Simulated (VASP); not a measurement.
# K2NiO2 (I4/mmm) in VASP: single point with PBEsol+U

Aim: the single point of K2NiO2 with PBEsol+U.

Program: VASP 6.6.1. These are calculated values, not measurements. Logs are shortened: lines on timing, memory, paths and dates and some standing lists are left out, and cuts for length are marked.

## (1) The cell of the first run

It takes space group I4/mmm (No. 139, tetragonal). The conventional cell has a = 3.953 Å, b = 3.953 Å, c = 12.838 Å, α = 90.00°, β = 90.00°, γ = 90.00°. Within 3.6 Å of K (site symmetry 4mm) lie 5 O at 2.71 to 2.81 Å and 4 Ni at 3.45 Å. Within 2.2 Å of Ni (site symmetry 4/mmm) lie 2 O at 1.69 Å. O (site symmetry 4mm) has 1 Ni at 1.69 Å within 2.2 Å.

## (2) Single point, PBEsol+U

Contents of INCAR:

```
ALGO = Normal
EDIFF = 1E-6
ENCUT = 520
GGA = PS
ISIF = 2
ISMEAR = 0
LASPH = True
LCHARG = False
LDAU = True
LDAUJ = 0 0 0
LDAUL = -1 2 -1
LDAUPRINT = 1
LDAUTYPE = 2
LDAUU = 0 3 0
LMAXMIX = 4
LREAL = False
LWAVE = False
NBANDS = 28
NELM = 150
PREC = Accurate
SIGMA = 0.05
```

Contents of KPOINTS:

```
k-points
0
Gamma
  7 7 7
```

Contents of POSCAR:

```
K2NiO2
1.0
   -1.9763999300      1.9763999300      6.4191997600
    1.9763999300     -1.9763999300      6.4191997600
    1.9763999300      1.9763999300     -6.4191997600
K Ni O
2 1 2
Direct
    0.6574000000      0.6574000000      0.0000000000
    0.3426000000      0.3426000000      0.0000000000
    0.0000000000      0.0000000000      0.0000000000
    0.8686000000      0.8686000000      0.0000000000
    0.1314000000      0.1314000000      0.0000000000
```

Potentials or basis: VASP PAW PBE potentials, release 64 (K_sv, Ni, O).

Command:

```sh
> cat potpaw_PBE.64/K_sv/POTCAR potpaw_PBE.64/Ni/POTCAR potpaw_PBE.64/O/POTCAR > POTCAR
> mpirun -np 1 vasp_std > vasp.out
```

OUTCAR:

```text
EDIFF = 1E-6
   ENCUT = 520
   GGA = PS
   ISIF = 2
   ISMEAR = 0
   LASPH = True
   LREAL = False
   NELM = 150
   PREC = Accurate

 ion  position               nearest neighbor table
   1  0.657  0.657  0.000-   4 2.71   5 2.81   5 2.81   5 2.81   5 2.81   2 3.67   2 3.67   2 3.67
                             2 3.67
   2  0.343  0.343  0.000-   5 2.71   4 2.81   4 2.81   4 2.81   4 2.81   1 3.67   1 3.67   1 3.67
                             1 3.67
   3  0.000  0.000  0.000-   4 1.69   5 1.69
   4  0.869  0.869  0.000-   3 1.69   1 2.71   2 2.81   2 2.81   2 2.81   2 2.81
   5  0.131  0.131  0.000-   3 1.69   2 2.71   1 2.81   1 2.81   1 2.81   1 2.81

  LATTYP: Found a body centered tetragonal cell.
 ALAT       =     3.9527998600
 C/A-ratio  =     3.2479255148

  Lattice vectors:

 A1 = (  -1.9763999300,   1.9763999300,   6.4191997600)
 A2 = (   1.9763999300,  -1.9763999300,   6.4191997600)
 A3 = (   1.9763999300,   1.9763999300,  -6.4191997600)

Analysis of symmetry for initial positions (statically):
=====================================================================
 Subroutine PRICEL returns:
 Original cell was already a primitive cell.

 Routine SETGRP: Setting up the symmetry group for a
 body centered tetragonal supercell.

 Subroutine GETGRP returns: Found 16 space group operations
 (whereof 16 operations were pure point group operations)
 out of a pool of 16 trial point group operations.

The static configuration has the point symmetry D_4h.

Analysis of symmetry for dynamics (positions and initial velocities):
=====================================================================
 Subroutine PRICEL returns:
 Original cell was already a primitive cell.

 Routine SETGRP: Setting up the symmetry group for a
 body centered tetragonal supercell.

 Subroutine GETGRP returns: Found 16 space group operations
 (whereof 16 operations were pure point group operations)
 out of a pool of 16 trial point group operations.

The dynamic configuration has the point symmetry D_4h.

 Subroutine INISYM returns: Found 16 space group operations
 (whereof 16 operations are pure point group operations),
 and found     1 'primitive' translations

----------------------------------------------------------------------------------------

                                     Primitive cell

  volume of cell :     100.2976

  direct lattice vectors                    reciprocal lattice vectors
    -1.976399930  1.976399930  6.419199760     0.000000000  0.252985235  0.077891329
     1.976399930 -1.976399930  6.419199760     0.252985235  0.000000000  0.077891329
     1.976399930  1.976399930 -6.419199760     0.252985235  0.252985235  0.000000000

  length of vectors
     7.001316942  7.001316942  7.001316942     0.264704719  0.264704719  0.357775150

  position of ions in fractional coordinates (direct lattice)
     0.657400000  0.657400000  0.000000000
     0.342600000  0.342600000  0.000000000
     0.000000000  0.000000000  0.000000000
     0.868600000  0.868600000  0.000000000
     0.131400000  0.131400000  0.000000000

  ion indices of the primitive-cell ions
   primitive index   ion index
                 1           1
                 2           2
                 3           3
                 4           4
                 5           5

----------------------------------------------------------------------------------------

 KPOINTS: k-points

Automatic generation of k-mesh.
 Grid dimensions read from file:
 generate k-points for:    7    7    7

 Generating k-lattice:

  Cartesian coordinates                     Fractional coordinates (reciprocal lattice)
     0.000000000  0.036140748  0.011127333     0.142857143  0.000000000 -0.000000000
     0.036140748  0.000000000  0.011127333     0.000000000  0.142857143 -0.000000000
     0.036140748  0.036140748  0.000000000     0.000000000  0.000000000  0.142857143

  Length of vectors
     0.037814960  0.037814960  0.051110736

  Shift w.r.t. Gamma in fractional coordinates (k-lattice)
     0.000000000  0.000000000  0.000000000

 Subroutine IBZKPT returns following result:
 ===========================================

 Found     40 irreducible k-points:

 Following reciprocal coordinates:
            Coordinates               Weight
  0.000000  0.000000  0.000000      1.000000
  0.142857 -0.000000  0.000000      8.000000
  0.285714 -0.000000  0.000000      8.000000
  0.428571  0.000000 -0.000000      8.000000
  0.142857  0.142857  0.000000      8.000000
  0.285714  0.142857  0.000000     16.000000
[... 16 lines left out ...]
 -0.142857  0.285714  0.142857      8.000000
 -0.428571  0.428571  0.142857      8.000000
 [... further k-points ...]
   k-points           NKPTS =     40   k-points in BZ     NKDIM =     40   number of bands    NBANDS=     28
   number of dos      NEDOS =    301   number of ions     NIONS =      5
   total plane-waves  NPLWV = 157464
   dimension x,y,z NGX =    54 NGY =   54 NGZ =   54
   dimension x,y,z NGXF=   108 NGYF=  108 NGZF=  108
   ions per type =               2   1   2
   NGX,Y,Z   is equivalent  to a cutoff of  12.82, 12.82, 12.82 a.u.
   NGXF,Y,Z  is equivalent  to a cutoff of  25.64, 25.64, 25.64 a.u.
 SYSTEM =  unknown system
   PREC   = accura    normal or accurate (medium, high low for compatibility)
   ISTART =      0    job   : 0-new  1-cont  2-samecut
   ICHARG =      2    charge: 1-file 2-atom 10-const
   ISPIN  =      1    spin polarized calculation?
   LNONCOLLINEAR =      F non collinear calculations
   LSORBIT =      F    spin-orbit coupling
   LASPH  =      T    aspherical Exc in radial PAW
   ENCUT  =  520.0 eV  38.22 Ry    6.18 a.u.  13.02 13.02 13.02*2*pi/ulx,y,z
   NELM   =    150;   NELMIN=  2; NELMDL= -5     # of ELM steps
   EDIFF  = 0.1E-05   stopping-criterion for ELM
   LREAL  =      F    real-space projection
   EDIFFG = 0.1E-04   stopping-criterion for IOM
   NSW    =      0    number of steps for IOM
   IBRION =     -1    ionic relax: 0-MD 1-quasi-New 2-CG
   NFREE  =      0    steps in history (QN), initial steepest desc. (CG)
   ISIF   =      2    stress and relaxation
   ISYM   =      2    0-nonsym 1-usesym 2-fastsym
   POTIM  = 0.5000    time-step for ionic-motion
   TEBEG  =    0.0;   TEEND  =   0.0 temperature during run
   PSTRESS=    0.0 pullay stress
   NELECT =      40.0000    total number of electrons
   NUPDOWN=      -1.0000    fix difference up-down
   EMIN   =  10.00;   EMAX   =-10.00  energy-range for DOS
   EFERMI =   0.00;   METHOD = LEGACY
   ISMEAR =     0;   SIGMA  =   0.05  broadening in eV -4-tet -1-fermi 0-gaus
   EFERMI_NEDOS =   21; number of points for ismear=-14 and -15
   IALGO  =     38    algorithm
   IMIX   =      4    mixing-type and parameters
     AMIX     =   0.40;   BMIX     =  1.00
     AMIX_MAG =   1.60;   BMIX_MAG =  1.00
  volume/ion in A,a.u.               =      20.06       135.37
  Fermi-wavevector in a.u.,A,eV,Ry     =   1.205030  2.277177 19.756994  1.452098
  Thomas-Fermi vector in A             =   2.340738
   LORBIT       =      0    0 simple, 1 ext, 2 COOP (PROOUT), +10 PAW based schemes
 LDA+U is selected, type is set to LDAUTYPE =  2
   angular momentum for each species LDAUL =    -1    2   -1
   U (eV)           for each species LDAUU =   0.0  3.0  0.0
   J (eV)           for each species LDAUJ =   0.0  0.0  0.0
   GGA     = PS    functional components
   LHFCALC =     F    Hartree Fock is set to
   AEXX    =    0.0000 exact exchange contribution
   IVDW    =     0    specifies the selected vdW correction
   LEPSILON=     F    determine dielectric tensor
   LRPA    =     F    only Hartree local field effects (RPA)
 non-spin polarized calculation
 Gauss-broadening in eV      SIGMA  =   0.05
  energy-cutoff  :      520.00
  volume of cell :      100.30
 maximum number of plane-waves:      2751
 NGX is ok and might be reduce to    54
   NGX = 27   NGY = 27   NGZ = 27

atom =   3  type =  2  l = 2

 onsite density matrix

spin component  1

  0.9453 -0.0000  0.0000  0.0000 -0.0000
 -0.0000  0.7227 -0.0000  0.0000  0.0000
  0.0000 -0.0000  0.8775  0.0000 -0.0000
  0.0000  0.0000  0.0000  0.7227 -0.0000
 -0.0000  0.0000 -0.0000 -0.0000  0.9466

spin component  2

  0.9453 -0.0000  0.0000  0.0000 -0.0000
 -0.0000  0.7227 -0.0000  0.0000  0.0000
  0.0000 -0.0000  0.8775  0.0000 -0.0000
  0.0000  0.0000  0.0000  0.7227 -0.0000
 -0.0000  0.0000 -0.0000 -0.0000  0.9466

 occupancies and eigenvectors

  o =  0.7227  v =  0.0000  1.0000 -0.0000  0.0017  0.0000  0.0000  0.0000  0.0000  0.0000  0.0000      0.0000  0.0000  0.0000  0.0000  0.0000  0.0000  0.0000  0.0000  0.0000  0.0000
  o =  0.7227  v =  0.0000  0.0000  0.0000  0.0000  0.0000  0.0000  1.0000 -0.0000  0.0017  0.0000      0.0000  0.0000  0.0000  0.0000  0.0000  0.0000  0.0000  0.0000  0.0000  0.0000
  o =  0.7227  v =  0.0000  0.0017  0.0000 -1.0000  0.0000  0.0000  0.0000  0.0000  0.0000  0.0000      0.0000  0.0000  0.0000  0.0000  0.0000  0.0000  0.0000  0.0000  0.0000  0.0000
  o =  0.7227  v =  0.0000  0.0000  0.0000  0.0000  0.0000  0.0000  0.0017  0.0000 -1.0000  0.0000      0.0000  0.0000  0.0000  0.0000  0.0000  0.0000  0.0000  0.0000  0.0000  0.0000
  o =  0.8775  v =  0.0000  0.0000  1.0000  0.0000  0.0000  0.0000  0.0000  0.0000  0.0000  0.0000      0.0000  0.0000  0.0000  0.0000  0.0000  0.0000  0.0000  0.0000  0.0000  0.0000
  o =  0.8775  v =  0.0000  0.0000  0.0000  0.0000  0.0000  0.0000  0.0000  1.0000  0.0000  0.0000      0.0000  0.0000  0.0000  0.0000  0.0000  0.0000  0.0000  0.0000  0.0000  0.0000
  o =  0.9453  v =  1.0000  0.0000  0.0000  0.0000  0.0000  0.0000  0.0000  0.0000  0.0000  0.0000      0.0000  0.0000  0.0000  0.0000  0.0000  0.0000  0.0000  0.0000  0.0000  0.0000
  o =  0.9453  v =  0.0000  0.0000  0.0000  0.0000  0.0000  1.0000  0.0000  0.0000  0.0000  0.0000      0.0000  0.0000  0.0000  0.0000  0.0000  0.0000  0.0000  0.0000  0.0000  0.0000
  o =  0.9466  v =  0.0000  0.0000  0.0000  0.0000  0.0000  0.0000  0.0000 -0.0000 -0.0000  1.0000      0.0000  0.0000  0.0000  0.0000  0.0000  0.0000  0.0000  0.0000  0.0000  0.0000
  o =  0.9466  v =  0.0000  0.0000 -0.0000 -0.0000  1.0000  0.0000  0.0000  0.0000  0.0000  0.0000      0.0000  0.0000  0.0000  0.0000  0.0000  0.0000  0.0000  0.0000  0.0000  0.0000

 number of electron      39.9999998 magnetization

 Free energy of the ion-electron system (eV)
  ---------------------------------------------------
  ext. energy  EPLUGINS =         0.00000000
  ---------------------------------------------------
  free energy    TOTEN  =       -21.96452662 eV

  energy without entropy =      -21.94414150  energy(sigma->0) =      -21.95433406

 E-fermi :   0.8255     XC(G=0):  -8.7862

 val. band max:        0.8239211970   @ k =  -0.4286  -0.4286   0.2857
 cond. band min:       0.8276728397   @ k =  -0.2857  -0.2857   0.1429
 fundamental gap:      0.0037516427
 Fermi energy:         0.8254690945

 k-point     1 :       0.0000    0.0000    0.0000
  band No.  band energies     occupation
      1     -28.4697      2.00000
      2     -28.3955      2.00000
      3     -16.7005      2.00000
      4     -16.1508      2.00000
      5     -12.2762      2.00000
      6     -12.0120      2.00000
[... 20 lines left out ...]
     27       8.5352      0.00000
     28       8.6248      0.00000

 k-point     2 :       0.1429   -0.0000    0.0000
  band No.  band energies     occupation
      1     -28.4629      2.00000
      2     -28.3960      2.00000
      3     -16.7147      2.00000
      4     -16.1627      2.00000
      5     -12.2578      2.00000
      6     -12.0047      2.00000
[... 20 lines left out ...]
     27       8.3366      0.00000
     28       8.3977      0.00000

 k-point     3 :       0.2857   -0.0000    0.0000
  band No.  band energies     occupation
      1     -28.4455      2.00000
      2     -28.3991      2.00000
      3     -16.7469      2.00000
      4     -16.1901      2.00000
      5     -12.2052      2.00000
      6     -11.9971      2.00000
[... 616 lines left out ...]
      3     -16.7708      2.00000
      4     -16.2147      2.00000
      5     -12.1571      2.00000
      6     -12.0075      2.00000
[... 20 lines left out ...]
     27       8.9689      0.00000
     28       8.9797      0.00000

 k-point    24 :      -0.4286    0.4286    0.1429
  band No.  band energies     occupation
      1     -28.4100      2.00000
      2     -28.4055      2.00000
      3     -16.7235      2.00000
      4     -16.1482      2.00000
      5     -12.1871      2.00000
      6     -12.1082      2.00000
[... 20 lines left out ...]
     27       8.3259      0.00000
     28       8.6772      0.00000

 [... further k-points ...]

------------------------ aborting loop because EDIFF is reached ----------------------------------------

  FORCE on cell =-STRESS in cart. coord.  units (eV):
  Direction    XX          YY          ZZ          XY          YZ          ZX
  --------------------------------------------------------------------------------------
  -------------------------------------------------------------------------------------
  Total       -0.8494351     -0.8494351     -2.2213150      0.0000000      0.0000000      0.0000000
  in kB      -13.5690750    -13.5690750    -35.4838047      0.0000000      0.0000000      0.0000000
  external PRESSURE =     -20.8739849 kB  Pullay stress =       0.0000000 kB

 VOLUME and BASIS-vectors are now :
 -----------------------------------------------------------------------------
  energy-cutoff  :      520.00
  volume of cell :      100.30
      direct lattice vectors                 reciprocal lattice vectors
    -1.976399930  1.976399930  6.419199760     0.000000000  0.252985235  0.077891329
     1.976399930 -1.976399930  6.419199760     0.252985235  0.000000000  0.077891329
     1.976399930  1.976399930 -6.419199760     0.252985235  0.252985235  0.000000000

 POSITION                                       TOTAL-FORCE (eV/Angst)
 -----------------------------------------------------------------------------------
      0.00000      0.00000      8.43996        -0.000000     -0.000000     -0.222228
      0.00000      0.00000      4.39844         0.000000      0.000000      0.222228
      0.00000      0.00000      0.00000        -0.000000     -0.000000      0.000000
      0.00000      0.00000     11.15143         0.000000      0.000000      0.355189
      0.00000      0.00000      1.68697         0.000000      0.000000     -0.355189
 -----------------------------------------------------------------------------------
    total drift:                               -0.000000     -0.000000     -0.000000

  FREE ENERGIE OF THE ION-ELECTRON SYSTEM (eV)
  ---------------------------------------------------
  free  energy   TOTEN  =       -21.9645266240 eV

  energy  without entropy=      -21.9441415022  energy(sigma->0) =      -21.95433406
```

It took 14 min on 1 thread of AMD EPYC 7R13, shared host; peak memory 0.43 GiB.

What came out:

```yaml
Free_energy: -21.9645 eV
Pressure: -2.1 GPa
Largest_force: 0.355 eV/Å
Band_gap_on_the_k_mesh: zero (band 20 reaches 0.98 eV, above the bottom of band 21 at 0.83 eV)
```

Forces in eV/Å, atoms in the order of the input:
```
K    0.000  0.000 -0.222
K    0.000  0.000  0.222
Ni   0.000  0.000  0.000
O    0.000  0.000  0.355
O    0.000  0.000 -0.355
```

Eigenvalues of the final occupation matrices:
| site | spin | trace | eigenvalues |
| --- | --- | --- | --- |
| site 3 d | 1 | 4.21 | 0.72 0.72 0.88 0.95 0.95 |
| site 3 d | 2 | 4.21 | 0.72 0.72 0.88 0.95 0.95 |

Caveat: the PAW data sets were made with another functional, which shifts forces and pressure a little; the run has no spin polarisation; U without spin polarisation on a metal has little footing. Spin polarisation is off, so any magnetic state and its effect on volume and gap are missing.
